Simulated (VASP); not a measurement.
Crystal: TiPd.

```
CELL_PARAMETERS angstrom
3.18000 0.00000 0.00000
0.00000 3.18000 0.00000
0.00000 0.00000 3.18000
ATOMIC_POSITIONS crystal
Pd 0.00000 0.00000 0.00000
Ti 0.50000 0.50000 0.50000
```

* Program: VASP 6.6.1
* Task: relaxation of cell and atoms
* Functional: PBEsol
* Potentials or basis: VASP PAW PBE potentials, release 64 (Pd, Ti_sv)
* Cutoff: 600 eV
* k mesh: 8 × 8 × 8
* Occupations: fermi-dirac, width 0.05 eV
* Spin: no spin polarisation

At the start: pressure -6.9 GPa; volume 16.08 Å³/atom.

**Question.** Where does the relaxation end?

**Answer.** Over 4 steps the energy falls by 16.1 meV/atom and the volume is 15.36 Å³/atom (-4.4 %); space group Pm-3m (No. 221, to 0.05 Å).

The path:
| step | energy change (eV) | largest force (eV/Å) | pressure (GPa) | volume (Å³) |
| --- | --- | --- | --- | --- |
| 1 | 0.0000 | 0.0000 | -6.95 | 32.16 |
| 2 | 0.0244 | 0.0000 | 11.13 | 29.02 |
| 3 | -0.0322 | 0.0000 | -0.11 | 30.75 |
| 4 | -0.0322 | 0.0000 | 0.05 | 30.73 |

Final structure:
```
Pd Ti
1.0
     3.13212    0.00000    0.00000
     0.00000    3.13212    0.00000
     0.00000    0.00000    3.13212
Pd Ti
1 1
Cartesian
  0.0000 0.0000 0.0000
  1.5661 1.5661 1.5661
```

Caveat: the PAW data sets were made with another functional, which shifts forces and pressure a little.

Time and hardware: the PBEsol cell relaxation behind this (2 atoms in its input) took 3.4 min of wall time on one MPI rank of Intel Xeon Platinum 8259CL (Skylake/Cascade Lake). The command was `mpirun -np 1 vasp_std > vasp.out`. The host was shared with other jobs, which can slow a run.
